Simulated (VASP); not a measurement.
# TePb2Se (Pm) in VASP: single point with PBE

Aim: the single point of TePb2Se with PBE.

Everything below comes from runs of VASP 6.6.1. Logs are shortened: lines on timing, memory, paths and dates and some standing lists are left out, and cuts for length are marked.

### Step 1. The cell of the first run

Symmetry: Pm, No. 6, monoclinic system. The conventional cell has a = 4.590 Å, b = 4.512 Å, c = 6.497 Å, α = 90.00°, β = 90.79°, γ = 90.00°. Within 4.2 Å of Te (site symmetry m) lie 6 Pb at 3.19 to 3.33 Å. Within 4.0 Å of Pb (site symmetry m) lie 4 Se at 3.01 to 3.45 Å and 2 Te at 3.19 to 3.33 Å. Pb (site symmetry m) has 2 Se at 2.96 to 3.54 Å and 4 Te at 3.20 to 3.26 Å within 3.9 Å. Within 3.9 Å of Se (site symmetry m) lie 6 Pb at 2.96 to 3.54 Å.

### Step 2. Single point, PBE

Input file INCAR:

```
SYSTEM = TePb2Se
PREC     = Accurate       ! precision mode
ENCUT    = 500            ! plane-wave cutoff, eV
EDIFF    = 1E-6           ! SCF threshold, eV
ISMEAR   = 0              ! smearing method
SIGMA    = 0.01           ! smearing width, eV
LREAL    = .False.        ! projectors in reciprocal space
LASPH    = .True.         ! aspherical terms in the spheres
NELM     = 120            ! most SCF steps
ALGO     = Normal         ! electronic algorithm
ISIF     = 2              ! what is computed and relaxed
LWAVE    = .False.        ! write WAVECAR
LCHARG   = .False.        ! write CHGCAR
GGA      = PE             ! functional
NBANDS   = 28             ! bands
GGA_COMPAT= .False.
```

Input file KPOINTS:

```
regular mesh
0
Gamma
  6 6 4
  0 0 0
```

Input file POSCAR:

```
TePb2Se
1.0
    4.5894452163      0.0000000000      0.0303118820
    0.0000000000      4.5118658457      0.0000000000
   -0.1325850935      0.0000000000      6.4959101269
Te Pb Se
1 2 1
Direct
    0.7350110551      0.5000000000      0.7625904815
    0.7949255154      0.5000000000      0.2518251992
    0.2426267390      0.0000000000      0.7204548115
    0.2274366904      0.0000000000      0.2651295078
```

Potentials or basis: VASP PAW PBE potentials, release 64 (Te, Pb_d, Se).

Run with:

```
> cat potpaw_PBE.64/Te/POTCAR potpaw_PBE.64/Pb_d/POTCAR potpaw_PBE.64/Se/POTCAR > POTCAR
> mpirun -np 1 vasp_std > vasp.out
```

OUTCAR:

```text
SYSTEM = TePb2Se
   PREC = Accurate
   ENCUT = 500
   EDIFF = 1E-6
   ISMEAR = 0
   LREAL = .False.
   LASPH = .True.
   NELM = 120
   ISIF = 2
   GGA = PE

 ion  position               nearest neighbor table
   1  0.735  0.500  0.763-   2 3.19   3 3.20   3 3.20   3 3.26   3 3.26   2 3.33
   2  0.795  0.500  0.252-   4 3.01   4 3.01   1 3.19   1 3.33   4 3.45   4 3.45
   3  0.243  0.000  0.720-   4 2.96   1 3.20   1 3.20   1 3.26   1 3.26
   4  0.227  0.000  0.265-   3 2.96   2 3.01   2 3.01   2 3.45   2 3.45

  LATTYP: Found a simple monoclinic cell.
 ALAT       =     4.5895453156
 B/A-ratio  =     0.9830746916
 C/A-ratio  =     1.4156659552
 COS(beta)  =    -0.0138026792

  Lattice vectors:

 A1 = (   4.5894452163,   0.0000000000,   0.0303118820)
 A2 = (   0.0000000000,   4.5118658457,   0.0000000000)
 A3 = (  -0.1325850935,   0.0000000000,   6.4959101269)

Analysis of symmetry for initial positions (statically):
=====================================================================
 Subroutine PRICEL returns:
 Original cell was already a primitive cell.

 Routine SETGRP: Setting up the symmetry group for a
 simple monoclinic supercell.

 Subroutine GETGRP returns: Found  2 space group operations
 (whereof  2 operations were pure point group operations)
 out of a pool of  4 trial point group operations.

The static configuration has the point symmetry C_1h.

Analysis of symmetry for dynamics (positions and initial velocities):
=====================================================================
 Subroutine PRICEL returns:
 Original cell was already a primitive cell.

 Routine SETGRP: Setting up the symmetry group for a
 simple monoclinic supercell.

 Subroutine GETGRP returns: Found  2 space group operations
 (whereof  2 operations were pure point group operations)
 out of a pool of  4 trial point group operations.

The dynamic configuration has the point symmetry C_1h.

 Subroutine INISYM returns: Found  2 space group operations
 (whereof  2 operations are pure point group operations),
 and found     1 'primitive' translations

----------------------------------------------------------------------------------------

                                     Primitive cell

  volume of cell :     134.5287

  direct lattice vectors                    reciprocal lattice vectors
     4.589445216  0.000000000  0.030311882     0.217861891  0.000000000  0.004446681
     0.000000000  4.511865846  0.000000000     0.000000000  0.221637796  0.000000000
    -0.132585094  0.000000000  6.495910127    -0.001016609  0.000000000  0.153922267

  length of vectors
     4.589545316  4.511865846  6.497263053     0.217907266  0.221637796  0.153925624

  position of ions in fractional coordinates (direct lattice)
     0.735011055  0.500000000  0.762590481
     0.794925515  0.500000000  0.251825199
     0.242626739  0.000000000  0.720454811
     0.227436690  0.000000000  0.265129508

  ion indices of the primitive-cell ions
   primitive index   ion index
                 1           1
                 2           2
                 3           3
                 4           4

----------------------------------------------------------------------------------------

 KPOINTS: regular mesh

Automatic generation of k-mesh.
 Grid dimensions read from file:
 generate k-points for:    6    6    4

 Generating k-lattice:

  Cartesian coordinates                     Fractional coordinates (reciprocal lattice)
     0.036310315  0.000000000  0.000741113     0.166666667  0.000000000  0.000000000
     0.000000000  0.036939633  0.000000000     0.000000000  0.166666667  0.000000000
    -0.000254152  0.000000000  0.038480567     0.000000000  0.000000000  0.250000000

  Length of vectors
     0.036317878  0.036939633  0.038481406

  Shift w.r.t. Gamma in fractional coordinates (k-lattice)
     0.000000000  0.000000000  0.000000000

 Subroutine IBZKPT returns following result:
 ===========================================

 Found     56 irreducible k-points:

 Following reciprocal coordinates:
            Coordinates               Weight
  0.000000  0.000000  0.000000      1.000000
  0.166667  0.000000 -0.000000      2.000000
  0.333333  0.000000  0.000000      2.000000
  0.500000  0.000000  0.000000      1.000000
  0.000000  0.166667  0.000000      2.000000
  0.166667  0.166667 -0.000000      4.000000
[... 16 lines left out ...]
  0.000000  0.166667  0.250000      4.000000
  0.166667  0.166667  0.250000      4.000000
 [... further k-points ...]
   k-points           NKPTS =     56   k-points in BZ     NKDIM =     56   number of bands    NBANDS=     28
   number of dos      NEDOS =    301   number of ions     NIONS =      4
   total plane-waves  NPLWV =  62208
   dimension x,y,z NGX =    36 NGY =   36 NGZ =   48
   dimension x,y,z NGXF=    72 NGYF=   72 NGZF=   96
   ions per type =               1   2   1
   NGX,Y,Z   is equivalent  to a cutoff of  13.04, 13.26, 12.28 a.u.
   NGXF,Y,Z  is equivalent  to a cutoff of  26.08, 26.53, 24.56 a.u.
 SYSTEM =  TePb2Se
   PREC   = accura    normal or accurate (medium, high low for compatibility)
   ISTART =      0    job   : 0-new  1-cont  2-samecut
   ICHARG =      2    charge: 1-file 2-atom 10-const
   ISPIN  =      1    spin polarized calculation?
   LNONCOLLINEAR =      F non collinear calculations
   LSORBIT =      F    spin-orbit coupling
   LASPH  =      T    aspherical Exc in radial PAW
   ENCUT  =  500.0 eV  36.75 Ry    6.06 a.u.   8.37  8.23 11.85*2*pi/ulx,y,z
   NELM   =    120;   NELMIN=  2; NELMDL= -5     # of ELM steps
   EDIFF  = 0.1E-05   stopping-criterion for ELM
   LREAL  =      F    real-space projection
   EDIFFG = 0.1E-04   stopping-criterion for IOM
   NSW    =      0    number of steps for IOM
   IBRION =     -1    ionic relax: 0-MD 1-quasi-New 2-CG
   NFREE  =      0    steps in history (QN), initial steepest desc. (CG)
   ISIF   =      2    stress and relaxation
   ISYM   =      2    0-nonsym 1-usesym 2-fastsym
   POTIM  = 0.5000    time-step for ionic-motion
   TEBEG  =    0.0;   TEEND  =   0.0 temperature during run
   PSTRESS=    0.0 pullay stress
   NELECT =      40.0000    total number of electrons
   NUPDOWN=      -1.0000    fix difference up-down
   EMIN   =  10.00;   EMAX   =-10.00  energy-range for DOS
   EFERMI =   0.00;   METHOD = LEGACY
   ISMEAR =     0;   SIGMA  =   0.01  broadening in eV -4-tet -1-fermi 0-gaus
   EFERMI_NEDOS =   21; number of points for ismear=-14 and -15
   IALGO  =     38    algorithm
   IMIX   =      4    mixing-type and parameters
     AMIX     =   0.40;   BMIX     =  1.00
     AMIX_MAG =   1.60;   BMIX_MAG =  1.00
  volume/ion in A,a.u.               =      33.63       226.96
  Fermi-wavevector in a.u.,A,eV,Ry     =   1.092672  2.064851 16.244435  1.193932
  Thomas-Fermi vector in A             =   2.228942
   LORBIT       =      0    0 simple, 1 ext, 2 COOP (PROOUT), +10 PAW based schemes
   GGA     = PE    functional components
   LHFCALC =     F    Hartree Fock is set to
   AEXX    =    0.0000 exact exchange contribution
   IVDW    =     0    specifies the selected vdW correction
   LEPSILON=     F    determine dielectric tensor
   LRPA    =     F    only Hartree local field effects (RPA)
 non-spin polarized calculation
 Gauss-broadening in eV      SIGMA  =   0.01
  energy-cutoff  :      500.00
  volume of cell :      134.53
 maximum number of plane-waves:      3441
 NGX is ok and might be reduce to    36
   NGX = 17   NGY = 17   NGZ = 23

 number of electron      40.0000002 magnetization

 Free energy of the ion-electron system (eV)
  ---------------------------------------------------
  ext. energy  EPLUGINS =         0.00000000
  ---------------------------------------------------
  free energy    TOTEN  =       -15.61681524 eV

  energy without entropy =      -15.61681524  energy(sigma->0) =      -15.61681524

 E-fermi :   4.5665     XC(G=0):  -9.0437

 val. band max:        4.4718448525   @ k =   0.5000   0.0000   0.5000
 cond. band min:       5.1059899478   @ k =   0.5000   0.0000   0.5000
 fundamental gap:      0.6341450953
 Fermi energy:         4.5664527854

 k-point     1 :       0.0000    0.0000    0.0000
  band No.  band energies     occupation
      1     -12.2679      2.00000
      2     -12.2213      2.00000
      3     -12.2152      2.00000
      4     -12.2105      2.00000
      5     -12.2070      2.00000
      6     -12.1424      2.00000
[... 20 lines left out ...]
     27      10.3710      0.00000
     28      11.0679      0.00000

 k-point     2 :       0.1667    0.0000   -0.0000
  band No.  band energies     occupation
      1     -12.2627      2.00000
      2     -12.2183      2.00000
      3     -12.2160      2.00000
      4     -12.2130      2.00000
      5     -12.2067      2.00000
      6     -12.1415      2.00000
[... 20 lines left out ...]
     27      10.0989      0.00000
     28      10.7701      0.00000

 k-point     3 :       0.3333    0.0000    0.0000
  band No.  band energies     occupation
      1     -12.2528      2.00000
      2     -12.2184      2.00000
      3     -12.2181      2.00000
      4     -12.2107      2.00000
      5     -12.2059      2.00000
      6     -12.1405      2.00000
[... 20 lines left out ...]
     27      10.8652      0.00000
     28      10.9843      0.00000

 k-point     4 :       0.5000    0.0000    0.0000
  band No.  band energies     occupation
      1     -12.2481      2.00000
      2     -12.2207      2.00000
      3     -12.2194      2.00000
      4     -12.2069      2.00000
      5     -12.2055      2.00000
      6     -12.1404      2.00000
[... 578 lines left out ...]
     27       9.6037      0.00000
     28      10.6778      0.00000

 k-point    23 :       0.0000    0.1667    0.2500
  band No.  band energies     occupation
      1     -12.2572      2.00000
      2     -12.2192      2.00000
      3     -12.2147      2.00000
      4     -12.2128      2.00000
      5     -12.2082      2.00000
      6     -12.1396      2.00000
[... 20 lines left out ...]
     27       9.5446      0.00000
     28      10.5502      0.00000

 k-point    24 :       0.1667    0.1667    0.2500
  band No.  band energies     occupation
      1     -12.2539      2.00000
      2     -12.2204      2.00000
      3     -12.2160      2.00000
      4     -12.2123      2.00000
      5     -12.2081      2.00000
      6     -12.1374      2.00000
[... 20 lines left out ...]
     27      10.3105      0.00000
     28      10.7316      0.00000

 [... further k-points ...]
[... 5 lines left out ...]
  --------------------------------------------------------------------------------------
  -------------------------------------------------------------------------------------
  Total       -0.0182734     -0.0126731     -0.0162771      0.0000000      0.0000000      0.0028550
  in kB       -0.2176286     -0.1509314     -0.1938534      0.0000000      0.0000000      0.0340013
  external PRESSURE =      -0.1874712 kB  Pullay stress =       0.0000000 kB

 VOLUME and BASIS-vectors are now :
 -----------------------------------------------------------------------------
  energy-cutoff  :      500.00
  volume of cell :      134.53
      direct lattice vectors                 reciprocal lattice vectors
     4.589445216  0.000000000  0.030311882     0.217861891  0.000000000  0.004446681
     0.000000000  4.511865846  0.000000000     0.000000000  0.221637796  0.000000000
    -0.132585094  0.000000000  6.495910127    -0.001016609  0.000000000  0.153922267

 POSITION                                       TOTAL-FORCE (eV/Angst)
 -----------------------------------------------------------------------------------
      3.27218      2.25593      4.97600        -0.000582      0.000000     -0.001379
      3.61488      2.25593      1.65993        -0.003612      0.000000      0.000872
      1.01800      0.00000      4.68736        -0.000036      0.000000      0.003993
      1.00866      0.00000      1.72915         0.004231      0.000000     -0.003485
 -----------------------------------------------------------------------------------
    total drift:                               -0.000119      0.000000     -0.000340

  FREE ENERGIE OF THE ION-ELECTRON SYSTEM (eV)
  ---------------------------------------------------
  free  energy   TOTEN  =       -15.6168152439 eV

  energy  without entropy=      -15.6168152439  energy(sigma->0) =      -15.61681524
```

Run time: 4 min. Hardware: 1 thread of Intel Xeon 6975P-C, shared host; peak memory 0.37 GiB.

Results:

```
Free energy            : -15.6168 eV
Pressure               : 0.0 GPa
Largest force          : 0.005 eV/Å
Band gap on the k mesh : 0.63 eV, direct
```

Forces on the atoms (eV/Å):
```
Te  -0.001  0.000 -0.001
Pb  -0.004  0.000  0.001
Pb   0.000  0.000  0.004
Se   0.004  0.000 -0.003
```

Levels at points of the mesh, in eV from the valence-band top:
```
           k point  band 18  band 19  band 20  band 21  band 22  band 23
(0.00, 0.00, 0.00)    -1.35    -1.32    -1.31     3.28     3.97     4.17
(0.50, 0.00, 0.00)    -0.79    -0.72    -0.24     1.51     1.75     1.91
(0.00, 0.50, 0.00)    -0.92    -0.84    -0.30     1.57     1.65     1.86
(0.50, 0.50, 0.00)    -2.59    -2.58    -2.50     3.32     3.54     4.85
(0.00, 0.00, 0.50)    -1.85    -1.51    -1.05     2.30     2.70     3.57
(0.50, 0.00, 0.50)    -0.68    -0.36     0.00     0.63     1.23     1.61
(0.00, 0.50, 0.50)    -0.81    -0.20    -0.01     0.66     1.00     1.51
(0.50, 0.50, 0.50)    -3.32    -0.88    -0.22     1.86     2.00     4.39
```

Caveat: spin-orbit coupling is left out, which moves the levels of the heavy elements. A k mesh can miss the band edges.
